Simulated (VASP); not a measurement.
# MgRh (Pm-3m) in VASP: single point with PBEsol

Aim: the single point of MgRh with PBEsol.

Everything below comes from runs of VASP 6.6.1. Logs are shortened: lines on timing, memory, paths and dates and some standing lists are left out, and cuts for length are marked.

## Step 1: The cell of the first run

It takes space group Pm-3m (No. 221, cubic). The conventional cell has a = 2.929 Å, b = 2.929 Å, c = 2.929 Å, α = 90.00°, β = 90.00°, γ = 90.00°. Mg (site symmetry m-3m) is surrounded by 8 Rh at 2.54 Å. Rh (site symmetry m-3m) has 8 Mg at 2.54 Å as nearest neighbours.

## Step 2: Single point, PBEsol (strain -0.050 along x and y, -0.050 along z, atoms carried along)

INCAR

```
SYSTEM = MgRh
PREC = Accurate
ENCUT = 520
EDIFF = 1E-7
ISMEAR = 0
SIGMA = 0.15
LREAL = .FALSE.
LASPH = .TRUE.
NELM = 100
ALGO = Normal
ISIF = 2
LWAVE = .FALSE.
LCHARG = .FALSE.
GGA = PS
NBANDS = 16
```

KPOINTS

```
Automatic mesh
0
G
  20 20 20
  0 0 0
```

POSCAR

```
MgRh
1.0
    2.9285207550      0.0000000000      0.0000000000
    0.0000000000      2.9285207550      0.0000000000
    0.0000000000      0.0000000000      2.9285207550
Mg Rh
1 1
Direct
    0.0000000000      0.0000000000      0.0000000000
    0.5000000000      0.5000000000      0.5000000000
```

Potentials or basis: VASP PAW PBE potentials, release 64 (Mg, Rh_pv).

Command:

```
$ cat potpaw_PBE.64/Mg/POTCAR potpaw_PBE.64/Rh_pv/POTCAR > POTCAR
$ mpirun -np 1 vasp_std > vasp.out
```

OUTCAR:

```text
SYSTEM = MgRh
   PREC = Accurate
   ENCUT = 520
   EDIFF = 1E-7
   ISMEAR = 0
   LREAL = .FALSE.
   LASPH = .TRUE.
   NELM = 100
   ISIF = 2
   GGA = PS

 ion  position               nearest neighbor table
   1  0.000  0.000  0.000-   2 2.54   2 2.54   2 2.54   2 2.54   2 2.54   2 2.54   2 2.54   2 2.54

   2  0.500  0.500  0.500-   1 2.54   1 2.54   1 2.54   1 2.54   1 2.54   1 2.54   1 2.54   1 2.54

  LATTYP: Found a simple cubic cell.
 ALAT       =     2.9285207550

  Lattice vectors:

 A1 = (   2.9285207550,   0.0000000000,   0.0000000000)
 A2 = (   0.0000000000,   2.9285207550,   0.0000000000)
 A3 = (   0.0000000000,   0.0000000000,   2.9285207550)

Analysis of symmetry for initial positions (statically):
=====================================================================
 Subroutine PRICEL returns:
 Original cell was already a primitive cell.

 Routine SETGRP: Setting up the symmetry group for a
 simple cubic supercell.

 Subroutine GETGRP returns: Found 48 space group operations
[... 9 lines left out ...]

 Routine SETGRP: Setting up the symmetry group for a
 simple cubic supercell.

 Subroutine GETGRP returns: Found 48 space group operations
[... 11 lines left out ...]
                                     Primitive cell

  volume of cell :      25.1157

  direct lattice vectors                    reciprocal lattice vectors
     2.928520755  0.000000000  0.000000000     0.341469323  0.000000000  0.000000000
     0.000000000  2.928520755  0.000000000     0.000000000  0.341469323  0.000000000
     0.000000000  0.000000000  2.928520755     0.000000000  0.000000000  0.341469323

  length of vectors
     2.928520755  2.928520755  2.928520755     0.341469323  0.341469323  0.341469323

  position of ions in fractional coordinates (direct lattice)
     0.000000000  0.000000000  0.000000000
     0.500000000  0.500000000  0.500000000

  ion indices of the primitive-cell ions
   primitive index   ion index
                 1           1
                 2           2

----------------------------------------------------------------------------------------

 KPOINTS: Automatic mesh

Automatic generation of k-mesh.
 Grid dimensions read from file:
 generate k-points for:   20   20   20

 Generating k-lattice:

  Cartesian coordinates                     Fractional coordinates (reciprocal lattice)
     0.017073466  0.000000000  0.000000000     0.050000000  0.000000000  0.000000000
     0.000000000  0.017073466  0.000000000     0.000000000  0.050000000  0.000000000
     0.000000000  0.000000000  0.017073466     0.000000000  0.000000000  0.050000000

  Length of vectors
     0.017073466  0.017073466  0.017073466

  Shift w.r.t. Gamma in fractional coordinates (k-lattice)
     0.000000000  0.000000000  0.000000000

 Subroutine IBZKPT returns following result:
 ===========================================

 Found    286 irreducible k-points:

 Following reciprocal coordinates:
            Coordinates               Weight
  0.000000  0.000000  0.000000      1.000000
  0.050000  0.000000  0.000000      6.000000
  0.100000  0.000000  0.000000      6.000000
  0.150000  0.000000  0.000000      6.000000
  0.200000  0.000000  0.000000      6.000000
  0.250000  0.000000  0.000000      6.000000
[... 16 lines left out ...]
  0.150000  0.100000  0.000000     24.000000
  0.200000  0.100000  0.000000     24.000000
 [... further k-points ...]
   k-points           NKPTS =    286   k-points in BZ     NKDIM =    286   number of bands    NBANDS=     16
   number of dos      NEDOS =    301   number of ions     NIONS =      2
   total plane-waves  NPLWV =  13824
   dimension x,y,z NGX =    24 NGY =   24 NGZ =   24
   dimension x,y,z NGXF=    48 NGYF=   48 NGZF=   48
   ions per type =               1   1
   NGX,Y,Z   is equivalent  to a cutoff of  13.62, 13.62, 13.62 a.u.
   NGXF,Y,Z  is equivalent  to a cutoff of  27.25, 27.25, 27.25 a.u.
 SYSTEM =  MgRh
   PREC   = accura    normal or accurate (medium, high low for compatibility)
   ISTART =      0    job   : 0-new  1-cont  2-samecut
   ICHARG =      2    charge: 1-file 2-atom 10-const
   ISPIN  =      1    spin polarized calculation?
   LNONCOLLINEAR =      F non collinear calculations
   LSORBIT =      F    spin-orbit coupling
   LASPH  =      T    aspherical Exc in radial PAW
   ENCUT  =  520.0 eV  38.22 Ry    6.18 a.u.   5.45  5.45  5.45*2*pi/ulx,y,z
   NELM   =    100;   NELMIN=  2; NELMDL= -5     # of ELM steps
   EDIFF  = 0.1E-06   stopping-criterion for ELM
   LREAL  =      F    real-space projection
   EDIFFG = 0.1E-05   stopping-criterion for IOM
   NSW    =      0    number of steps for IOM
   IBRION =     -1    ionic relax: 0-MD 1-quasi-New 2-CG
   NFREE  =      0    steps in history (QN), initial steepest desc. (CG)
   ISIF   =      2    stress and relaxation
   ISYM   =      2    0-nonsym 1-usesym 2-fastsym
   POTIM  = 0.5000    time-step for ionic-motion
   TEBEG  =    0.0;   TEEND  =   0.0 temperature during run
   PSTRESS=    0.0 pullay stress
   NELECT =      17.0000    total number of electrons
   NUPDOWN=      -1.0000    fix difference up-down
   EMIN   =  10.00;   EMAX   =-10.00  energy-range for DOS
   EFERMI =   0.00;   METHOD = LEGACY
   ISMEAR =     0;   SIGMA  =   0.15  broadening in eV -4-tet -1-fermi 0-gaus
   EFERMI_NEDOS =   21; number of points for ismear=-14 and -15
   IALGO  =     38    algorithm
   IMIX   =      4    mixing-type and parameters
     AMIX     =   0.40;   BMIX     =  1.00
     AMIX_MAG =   1.60;   BMIX_MAG =  1.00
  volume/ion in A,a.u.               =      12.56        84.74
  Fermi-wavevector in a.u.,A,eV,Ry     =   1.437395  2.716283 28.111061  2.066105
  Thomas-Fermi vector in A             =   2.556478
   LORBIT       =      0    0 simple, 1 ext, 2 COOP (PROOUT), +10 PAW based schemes
   GGA     = PS    functional components
   LHFCALC =     F    Hartree Fock is set to
   AEXX    =    0.0000 exact exchange contribution
   IVDW    =     0    specifies the selected vdW correction
   LEPSILON=     F    determine dielectric tensor
   LRPA    =     F    only Hartree local field effects (RPA)
 non-spin polarized calculation
 Gauss-broadening in eV      SIGMA  =   0.15
  energy-cutoff  :      520.00
  volume of cell :       25.12
 maximum number of plane-waves:       699
 NGX is ok and might be reduce to    24
   NGX = 11   NGY = 11   NGZ = 11

 number of electron      17.0000003 magnetization

 Free energy of the ion-electron system (eV)
  ---------------------------------------------------
  ext. energy  EPLUGINS =         0.00000000
  ---------------------------------------------------
  free energy    TOTEN  =       -10.31716383 eV

  energy without entropy =      -10.30702504  energy(sigma->0) =      -10.31209443

 E-fermi :   8.5792     XC(G=0): -12.7161

 val. band max:        8.5731859437   @ k =   0.4000   0.3000   0.1500
 cond. band min:       8.5938436412   @ k =   0.5000   0.1500   0.1500
 fundamental gap:      0.0206576975
 Fermi energy:         8.5791694897

 k-point     1 :       0.0000    0.0000    0.0000
  band No.  band energies     occupation
      1     -36.7025      2.00000
      2     -36.7025      2.00000
      3     -36.7025      2.00000
      4       0.7203      2.00000
      5       4.8081      2.00000
      6       4.8081      2.00000
[... 8 lines left out ...]
     15      28.6528      0.00000
     16      30.1161      0.00000

 k-point     2 :       0.0500    0.0000    0.0000
  band No.  band energies     occupation
      1     -36.7070      2.00000
      2     -36.7022      2.00000
      3     -36.7022      2.00000
      4       0.7715      2.00000
      5       4.8224      2.00000
      6       4.8369      2.00000
[... 8 lines left out ...]
     15      28.7949      0.00000
     16      30.0290      0.00000

 k-point     3 :       0.1000    0.0000    0.0000
  band No.  band energies     occupation
      1     -36.7199      2.00000
      2     -36.7012      2.00000
      3     -36.7012      2.00000
      4       0.9234      2.00000
      5       4.8642      2.00000
      6       4.9212      2.00000
[... 8 lines left out ...]
     15      29.2215      0.00000
     16      29.7634      0.00000

 k-point     4 :       0.1500    0.0000    0.0000
  band No.  band energies     occupation
      1     -36.7399      2.00000
      2     -36.6997      2.00000
      3     -36.6997      2.00000
      4       1.1701      2.00000
      5       4.9306      2.00000
      6       5.0534      2.00000
[... 8 lines left out ...]
     15      29.3395      0.00000
     16      29.3395      0.00000

 k-point     5 :       0.2000    0.0000    0.0000
  band No.  band energies     occupation
      1     -36.7651      2.00000
      2     -36.6978      2.00000
      3     -36.6978      2.00000
      4       1.5014      2.00000
      5       5.0164      2.00000
      6       5.2206      2.00000
[... 8 lines left out ...]
     15      28.7981      0.00000
     16      28.7981      0.00000

 k-point     6 :       0.2500    0.0000    0.0000
  band No.  band energies     occupation
      1     -36.7929      2.00000
      2     -36.6956      2.00000
      3     -36.6956      2.00000
      4       1.9024      2.00000
      5       5.1145      2.00000
      6       5.4033      2.00000
[... 8 lines left out ...]
     15      28.1934      0.00000
     16      28.1934      0.00000
[... 267 lines left out ...]
 k-point    21 :       0.5000    0.0500    0.0000
  band No.  band energies     occupation
      1     -36.8818      2.00000
      2     -36.6930      2.00000
      3     -36.6884      2.00000
      4       3.7619      2.00000
      5       5.4843      2.00000
      6       5.6720      2.00000
[... 8 lines left out ...]
     15      26.0034      0.00000
     16      26.4650      0.00000

 k-point    22 :       0.1000    0.1000    0.0000
  band No.  band energies     occupation
      1     -36.7192      2.00000
      2     -36.7177      2.00000
      3     -36.6999      2.00000
      4       1.1245      2.00000
      5       4.9456      2.00000
      6       5.0107      2.00000
[... 8 lines left out ...]
     15      29.1302      0.00000
     16      29.6278      0.00000

 k-point    23 :       0.1500    0.1000    0.0000
  band No.  band energies     occupation
      1     -36.7385      2.00000
      2     -36.7168      2.00000
      3     -36.6983      2.00000
      4       1.3683      2.00000
      5       5.0172      2.00000
      6       5.1392      2.00000
[... 8 lines left out ...]
     15      28.6333      0.00000
     16      29.3592      0.00000

 k-point    24 :       0.2000    0.1000    0.0000
  band No.  band energies     occupation
      1     -36.7636      2.00000
      2     -36.7148      2.00000
      3     -36.6964      2.00000
      4       1.6954      2.00000
      5       5.1031      2.00000
      6       5.3063      2.00000
[... 8 lines left out ...]
     15      28.0157      0.00000
     16      28.8804      0.00000

 [... further k-points ...]

------------------------ aborting loop because EDIFF is reached ----------------------------------------

  FORCE on cell =-STRESS in cart. coord.  units (eV):
  Direction    XX          YY          ZZ          XY          YZ          ZX
  --------------------------------------------------------------------------------------
  -------------------------------------------------------------------------------------
  Total        4.4319284      4.4319284      4.4319284      0.0000000      0.0000000      0.0000000
  in kB      282.7212129    282.7212129    282.7212129      0.0000000      0.0000000      0.0000000
  external PRESSURE =     282.7212129 kB  Pullay stress =       0.0000000 kB

 VOLUME and BASIS-vectors are now :
 -----------------------------------------------------------------------------
  energy-cutoff  :      520.00
  volume of cell :       25.12
      direct lattice vectors                 reciprocal lattice vectors
     2.928520755  0.000000000  0.000000000     0.341469323  0.000000000  0.000000000
     0.000000000  2.928520755  0.000000000     0.000000000  0.341469323  0.000000000
     0.000000000  0.000000000  2.928520755     0.000000000  0.000000000  0.341469323

 POSITION                                       TOTAL-FORCE (eV/Angst)
 -----------------------------------------------------------------------------------
      0.00000      0.00000      0.00000         0.000000      0.000000      0.000000
      1.46426      1.46426      1.46426         0.000000      0.000000      0.000000
 -----------------------------------------------------------------------------------
    total drift:                                0.000000     -0.000000     -0.000000

  FREE ENERGIE OF THE ION-ELECTRON SYSTEM (eV)
  ---------------------------------------------------
  free  energy   TOTEN  =       -10.3171638277 eV

  energy  without entropy=      -10.3070250368  energy(sigma->0) =      -10.31209443
```

Wall time 46 s (1 thread of Intel Xeon Platinum 8375C at 2.90GHz (Ice Lake), shared host); peak memory 0.24 GiB.

What came out:

```yaml
Free_energy: -10.3172 eV
Pressure: 28.3 GPa
Band_gap_on_the_k_mesh: none (metal or under the smearing width)
```

Caveat: so large a pressure means that the cell lies far from this level's equilibrium, or that cutoff or potentials fall short; the potentials were made for another functional, which shifts forces and pressure.
